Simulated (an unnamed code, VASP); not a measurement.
# BeBr2 (Ibam): VASP beside the unnamed code, part 2 of 2

Wanted: the spread between two codes on one cell, functional and k mesh. The cell is taken from a series of runs on this material, whose earlier steps may have relaxed, scaled, displaced or heated it; both programs get it as it stands.

VASP 6.6.1 and the unnamed code.

So far. Step 2 (VASP: single point, HSE06): The run ends at a pressure of 0.32 GPa, with forces up to 0.041 eV/Å.

## Step 3: unnamed code: single point, HSE06

Level of this step: the unnamed code beside VASP: Kohn-Sham DFT, plane waves, HSE06 (unnamed code).

The unnamed code runs on its PAW soft_1 files.

The same cell, functional, mesh and smearing now go to the unnamed code.

The input, input.yaml:

```yaml
crystal:
  lattice:
    - [-2.9343669257, 5.3965664663, 2.7576864935]
    - [2.9343669257, -5.3965664663, 2.7576864935]
    - [2.9343669257, 5.3965664663, -2.7576864935]
  atoms:
    - { symbol: Be, position: [0.25, 0.25, 0.0] }
    - { symbol: Be, position: [0.75, 0.75, 0.0] }
    - { symbol: Br, position: [0.1108494356, 0.2037962965, 0.3146457321] }
    - { symbol: Br, position: [0.8891505644, 0.7962037035, 0.6853542679] }
    - { symbol: Br, position: [0.3891505644, 0.7037962965, 0.0929468609] }
    - { symbol: Br, position: [0.6108494356, 0.2962037035, 0.9070531391] }
basis:
  ecutwfc: 420
  xc_grid: 2
hamiltonian:
  xc: hse06
  pseudopotentials: { kind: paw, paw: { folder: soft_1 } }
kpoints:
  mp_grid: { grid: [5, 5, 5] }
scf:
  occupations: { method: fermi_dirac, width: 0.01 }
  max_iter: 150
output:
  forces: true
  stress: true
checkpoint:
  write: "../hse06.run"
  compress: false
  write_wavefunctions: false
  write_every: 100000
```

On the command line:

```console
> dft run input.yaml --threads 4 --pin off --max-ram 15073MiB --backend cpu --events-out ev --progress --plain --runs-dir out
```

Numbers of over 12 decimals in the logs are rounded to 6 here.

What it wrote:

```text
Warning: output.stress: scf.convergence.dr2_threshold = 1e-7 eV (the SCF's general default) is looser than the 6e-10 eV advised for a printed stress (1e-10 eV for each atom of the cell: 6). What an SCF threshold leaves in a stress goes as its square root, and in the free energy as the threshold itself, and one threshold admits the most on a small cell: [figures from the program's tests cut] Set scf.convergence.dr2_threshold to 6e-10 eV or tighter. The threshold is an SCF's pass mark: one that does not reach it within its budget of iterations ends unconverged, or closes short of it on a stop that the run arms, and scf.convergence.dr2_threshold's page says what that costs each kind of run
Warning: output.stress: scf.exx.energy_threshold = 1e-6 eV is looser than the 6e-8 eV advised for a stress under a hybrid functional (1e-8 eV for each atom of the cell: 6). Every SCF of the exchange loop can meet its threshold on dr2 while the loop round them stops early: no threshold on dr2 bounds what that leaves in the stress. Set scf.exx.energy_threshold to 6e-8 eV or tighter. The threshold is the loop's pass mark: a loop that does not reach it within its budget of cycles ends unconverged, and scf.exx.energy_threshold's page has the law
Engine: dft, aarch64-unknown-linux-gnu
Pseudopotentials: kind: paw
Pseudopotential: Be, paw, valence charge 2, recommended cutoff 420 eV (normal), soft_1/Be.paw
Pseudopotential: Br, paw, valence charge 7, recommended cutoff 420 eV (normal), soft_1/Br.paw
Functional definition: HSE06
  parameter a = 0.25
  parameter omega = 0.11/bohr
  exchange = pbe_x - a*pbe_x_sr(omega) + a*exact_x_sr(omega)
  correlation = pbe_c
Crystal: 6 atoms, lattice volume = 174.677 Å³
Basis set: ecut = 420 eV, 3439 PW (Γ), exchange–correlation on 96×96×96 points (8 copies of the dense FFT grid, shifted against one another)
Bands: 22, of which v1, the nominal top of the filled ones, is band 16 counted from 1 (15 counted from 0)
Symmetry: 8 space group operations
Space group: Ibam (ITA 72), of the structure as read, at distance tolerance 5.6e-5 Å
k-points: 27 of 125
Non-local potential: Be, projectors of the file, l = 0: 2, l = 1: 2, l = 2: 1
Non-local potential: Br, projectors of the file, l = 0: 2, l = 1: 2, l = 2: 2
PAW form: soft (Blöchl's): semilocal exchange-correlation on the pseudo side does not see the compensation charge
PAW frozen core: Be, regenerated for the run's functional, and the local potential with it (the file was generated under x = pbe(κ = 0.804, μ = 0.219515), c = pbe(β = 0.066725))
PAW frozen core: Br, regenerated for the run's functional, and the local potential with it (the file was generated under x = pbe(κ = 0.804, μ = 0.219515), c = pbe(β = 0.066725))
PAW one-centre angular grid: Be, 110 points (default); XC on 64 Gauss nodes
PAW one-centre angular grid: Br, 110 points (default); XC on 64 Gauss nodes
Initial density: superposition of atomic densities (chi_scale 0.1, normalization cell, long waves kept (reshape's long-wave potential 0.04 eV rms))
Initial wavefunctions: pseudopotential atomic-orbital guess
Functional: x = pbe(κ = 0.804, μ = 0.219515), c = pbe(β = 0.066725), warm-up for x = pbe(κ = 0.804, μ = 0.219515) + 0.25 (exact − pbe) at short range (hse, ω = 0.207870 Å⁻¹), c = pbe(β = 0.066725); HSE06 as pw.x's `hse` composes it (authors' and Libxc's form: `xc: wpbeh`)
SCF iter   1: F=—  HF=-11325.091761 eV  |F-HF|=—  |Δ(HF+E_count)|=         —  Δρ=2.50e-2  dr2=2.46e0  ethr=1.00e-1  ⟨swp⟩=5.4  Hψ=2079  notcnv=0
preconditioner: auto → none  [insulator: Δε(μ)=5.322 eV  Ē_g=11.679 eV  σ=0.010 eV  W_gap=1.00  n_scr=26 (ndim 8)  ℏωp=15.9 eV  f_vac=0.020  D(μ)=0.00/eV (n_scr^D=0)]
SCF iter   2: F=—  HF=-11324.590186 eV  |F-HF|=—  |Δ(HF+E_count)|=   5.02e-1  Δρ=1.08e-2  dr2=4.45e-1  ethr=7.68e-3  ⟨swp⟩=5.2  Hψ=1870  notcnv=0  defer=9
iter 3 solved again at ethr=1.07e-4 eV; its pass at ethr=1.39e-3 eV (dr2=3.42e-2 eV) is discarded
SCF iter   3: F=—  HF=-11324.482227 eV  |F-HF|=—  |Δ(HF+E_count)|=   1.08e-1  Δρ=5.58e-3  dr2=3.40e-2  ethr=1.07e-4  ⟨swp⟩=3.6  Hψ=3010  notcnv=0  defer=10
SCF iter   4: F=-11324.488058 eV  HF=-11324.487644 eV  |F-HF|=4.14e-4  |Δ(HF+E_count)|=   5.42e-3  Δρ=9.62e-4  dr2=1.10e-3  ethr=1.06e-4  ⟨swp⟩=3.4  Hψ=1350  notcnv=0  defer=8
SCF 1 stopped early in 4 iterations: F = -11324.488058 eV  dr2 = 1.10e-3
  greatest PAW one-centre occupation: 0.914 electrons in one spin orbital (limit 2), on the Br atom at site 5 (counted from 0), in its partial waves of l = 0
Initial density: handed on by an earlier stage of this run
Initial wavefunctions: those handed on with the density
Functional: x = pbe(κ = 0.804, μ = 0.219515) + 0.25 (exact − pbe) at short range (hse, ω = 0.207870 Å⁻¹), c = pbe(β = 0.066725); HSE06 as pw.x's `hse` composes it (authors' and Libxc's form: `xc: wpbeh`)
Exchange kernel: α = 0.2500, screened, ω = 0.2079 Å⁻¹, Wigner–Seitz truncation, v(0) = 1046.9255 eV·Å³, q-mesh 5×5×5, nearest image of the exchange supercell L = 27.58 Å, pair-density grid 24×24×24, without the augmentation charges, whose exchange is taken in its separable form by FFT convolution over the k-point mesh (sized by the pseudopotential files, 40×32×36 at the most), smooth part of the exact exchange by density-matrix convolution
Frozen-core exchange: fock
SCF iter   1: F=—  HF=-11332.548685 eV  |F-HF|=—  |Δ(HF+E_count)|=         —  Δρ=3.69e-3  dr2=2.81e-2  ethr=3.43e-5  ⟨swp⟩=8.2  Hψ=2740  notcnv=0
preconditioner: auto → none  [insulator: Δε(μ)=6.530 eV  Ē_g=13.430 eV  σ=0.010 eV  W_gap=1.00  n_scr=26 (ndim 8)  ℏωp=15.9 eV  f_vac=0.061  D(μ)=0.00/eV (n_scr^D=0)]
SCF iter   2: F=—  HF=-11332.540530 eV  |F-HF|=—  |Δ(HF+E_count)|=   8.16e-3  Δρ=1.15e-3  dr2=1.98e-3  ethr=3.43e-5  ⟨swp⟩=4.0  Hψ=1685  notcnv=0  defer=1
SCF iter   3: F=—  HF=-11332.545742 eV  |F-HF|=—  |Δ(HF+E_count)|=   5.21e-3  Δρ=3.58e-4  dr2=2.55e-4  ethr=4.54e-6  ⟨swp⟩=4.7  Hψ=1881  notcnv=0  defer=11
SCF iter   4: F=—  HF=-11332.545656 eV  |F-HF|=—  |Δ(HF+E_count)|=   8.54e-5  Δρ=3.60e-5  dr2=7.06e-6  ethr=7.39e-7  ⟨swp⟩=3.0  Hψ=1273  notcnv=0
SCF iter   5: F=—  HF=-11332.545716 eV  |F-HF|=—  |Δ(HF+E_count)|=   5.98e-5  Δρ=3.26e-5  dr2=2.67e-6  ethr=6.27e-9  ⟨swp⟩=4.5  Hψ=1938  notcnv=0  defer=3
SCF iter   6: F=-11332.545715 eV  HF=-11332.545715 eV  |F-HF|=5.42e-7  |Δ(HF+E_count)|=   8.54e-7  Δρ=3.51e-6  dr2=8.69e-8  ethr=6.27e-9  ⟨swp⟩=3.0  Hψ=1355  notcnv=0
SCF 2 converged in 6 iterations: F = -11332.545715 eV  dr2 = 8.69e-8
  Residual-converged pass: ⟨swp⟩=3.1  Hψ=1461  notcnv=0  max |occ|·‖R‖ = 5.8e-6 eV (tolerance 6.7e-6 eV)  dr2=8.67e-8  dr2_onsite=6.09e-9  max |Δocc| = 0.0e0
  greatest PAW one-centre occupation: 0.919 electrons in one spin orbital (limit 2), on the Br atom at site 3 (counted from 0), in its partial waves of l = 0
hybrid outer 1: dexx = +6.933e-3 eV, tail = 1.44e-5 eV
Exchange kernel: α = 0.2500, screened, ω = 0.2079 Å⁻¹, Wigner–Seitz truncation, v(0) = 1046.9255 eV·Å³, q-mesh 5×5×5, nearest image of the exchange supercell L = 27.58 Å, pair-density grid 24×24×24, without the augmentation charges, whose exchange is taken in its separable form by FFT convolution over the k-point mesh (sized by the pseudopotential files, 40×32×36 at the most), smooth part of the exact exchange by density-matrix convolution
Frozen-core exchange: fock
SCF iter   1: F=—  HF=-11332.546149 eV  |F-HF|=—  |Δ(HF+E_count)|=         —  Δρ=2.06e-5  dr2=2.01e-7  ethr=2.25e-7  ⟨swp⟩=7.1  Hψ=1880  notcnv=0
preconditioner: auto → none  [insulator: Δε(μ)=6.539 eV  Ē_g=13.413 eV  σ=0.010 eV  W_gap=1.00  n_scr=26 (ndim 8)  ℏωp=15.9 eV  f_vac=0.068  D(μ)=0.00/eV (n_scr^D=0)]
SCF iter   2: F=—  HF=-11332.546149 eV  |F-HF|=—  |Δ(HF+E_count)|=   3.90e-8  Δρ=9.55e-6  dr2=4.43e-8  ethr=6.15e-10  ⟨swp⟩=3.0  Hψ=1151  notcnv=0
SCF iter   3: F=—  HF=-11332.546149 eV  |F-HF|=—  |Δ(HF+E_count)|=   8.25e-9  Δρ=1.40e-6  dr2=5.85e-9  ethr=1.26e-10  ⟨swp⟩=2.7  Hψ=1080  notcnv=0
SCF iter   4: F=-11332.546149 eV  HF=-11332.546149 eV  |F-HF|=1.21e-9  |Δ(HF+E_count)|=   3.36e-8  Δρ=8.74e-7  dr2=1.62e-9  ethr=7.13e-12  ⟨swp⟩=5.3  Hψ=1923  notcnv=0  defer=17
SCF 3 converged in 4 iterations: F = -11332.546149 eV  dr2 = 1.62e-9
  Residual-converged pass: ⟨swp⟩=3.0  Hψ=1273  notcnv=0  max |occ|·‖R‖ = 7.3e-7 eV (tolerance 7.7e-7 eV)  dr2=1.64e-9  dr2_onsite=3.20e-11  max |Δocc| = 0.0e0
  greatest PAW one-centre occupation: 0.919 electrons in one spin orbital (limit 2), on the Br atom at site 5 (counted from 0), in its partial waves of l = 0
hybrid outer 2: dexx = +2.044e-7 eV, tail = 8.05e-9 eV, Δε = 5.13e-4 eV (about 1.06e-5 eV left of the loop's levels), ΔF = 5.81e-4 eV/Å (tail 1.60e-4)
hybrid SCF converged: 2 outer / 10 inner (+4 warm-up), last move |dexx| = 2.04e-7 eV, tail = 8.05e-9 eV
Stability not checked: this state was not tested for a lower state beside it, because the functional holds exact exchange (a hybrid, or Hartree-Fock), whose exchange loop this test does not read (fock_operator; see scf.lower_state_search)
Free energy (F): -11332.546149 eV
Frozen-core exchange: fock
Harris-Foulkes:  -11332.546149 eV  (|F-HF|=1.21e-9)
Internal energy: -11332.546149 eV  (E = F + TS)
E sigma→0 (E₀):  -11332.546149 eV
Fermi energy:    2.899153 eV
--- Per-component energies (eV) ---
  E_band       = -174.213262
  E_kinetic    = 564.720085
  E_local      = -1051.860004  (includes V_loc(G=0)·N_el)
  E_nonlocal   = 212.780291
  E_hartree    = 318.881454
  E_xc         = -657.463981
  E_vxc        = -381.875677  (∫ρ·V_xc dr)
  E_exx        = -58.267960  (= α·E_x^exact, valence–valence)
  E_paw        = -9490.968085  (= ΣΔE_a)
  E_vpaw       = -39.203911  (= ΣTr[D̂ρ^β])
  E_aug_tail   = -0.000006  (compensation charges beyond the density's cutoff)
  E_ewald      = -1168.897922
  E_core_change = -1.470020  (= ΣΔE_core)
  E_smearing   = -0.000000  (= −TS)
  E_closure    = 0.000000  (closes the sum)
  Σ components = -11332.546149   (vs F -11332.546149, Δ=0.00e0)
--- Forces (eV/Å), atoms counted from 1 ---
  atom   1  Be    -0.00000000     0.00000000     0.00000000
  atom   2  Be     0.00000000     0.00000000     0.00000000
  atom   3  Br    -0.02300577    -0.02786365     0.00000000
  atom   4  Br     0.02300577     0.02786365    -0.00000000
  atom   5  Br    -0.02300577     0.02786365     0.00000000
  atom   6  Br     0.02300577    -0.02786365     0.00000000
  max |Σ_I F_I| component: 4.34e-19 eV/Å
--- Stress (GPa, compression-positive) ---
        0.302394       0.000000       0.000000
        0.000000       0.338020       0.000000
        0.000000       0.000000       0.499104
  P = ⅓ Tr σ = 0.3798 GPa (3.798 kbar)
--- Band table (eV; the first three rows and the last of 27) ---
  k-point 0: bands = [... 12 lower, -0.8301, -0.6615, -0.6547, -0.6222, 6.1610]
  k-point 1: bands = [... 12 lower, -1.0166, -0.9049, -0.7386, -0.5151, 6.6857]
  k-point 2: bands = [... 12 lower, -1.4692, -1.0448, -0.8599, -0.3976, 7.4449]
  k-point 26: bands = [... 12 lower, -1.5560, -1.0926, -0.9315, -0.4652, 6.7733]
  guard bands above this table: 5 of the run's 22 bands. The solve was not asked for them (output.publish_guard_bands: true or output.eigenvalues: true publishes all)
```

Wall time 50 s (4 threads of Arm Neoverse V2, shared host); peak memory 4.5 GiB.

The column dr2 measures how far the density is from self-consistency, as an energy; F and HF (Harris–Foulkes) agree once it is small.

The run ends at a pressure of 0.38 GPa, with forces up to 0.036 eV/Å.

## Step 4: Side by side

Known differences besides the potentials themselves: exact exchange at q = 0 is treated differently, which shows on coarse meshes; VASP keeps PBE cores, the unnamed code makes them for the functional; the cutoff is 420 eV in the unnamed code and 400 eV in VASP; VASP takes a coarser grid for exact exchange (PRECFOCK = Fast). Total energies have different zeros and are not compared.

The two programs side by side:

| quantity | unnamed code | VASP | difference |
| --- | --- | --- | --- |
| pressure (GPa) | 0.38 | 0.32 | +0.06 |
| gap on the k mesh (eV) | 6.539 | 6.534 | +0.005 |

The largest component of a force difference here is 3 meV/Å. A gap on the mesh is an upper bound, since the band edges may lie between its points.

## Step 5: Outcome

| Quantity | Value |
| --- | --- |
| difference in gap on the k mesh (single point, HSE06) | 0.0046 eV |

What this shows: The difference in gap on the k mesh is 0.0046 eV (single point, HSE06), within the 0.08 eV picked in this series as the mark of a large difference. How closely two codes agree says nothing of how well the functional describes the real material.

[Lines on the potential files, build, host, timing and source positions are cut from VASP's logs without a mark.]

[Logs are printed without paths, hosts, clocks, repeated set-up lines and the standing remarks that a program may print on its own settings, such as how far it seeks lower states.]

[Hosts, paths, dates, database ids (printed as entryN), source tags and the programs' standing remarks are cut or masked in the printed files.]

[VASP runs that did not converge can be left out without a line of their own.]
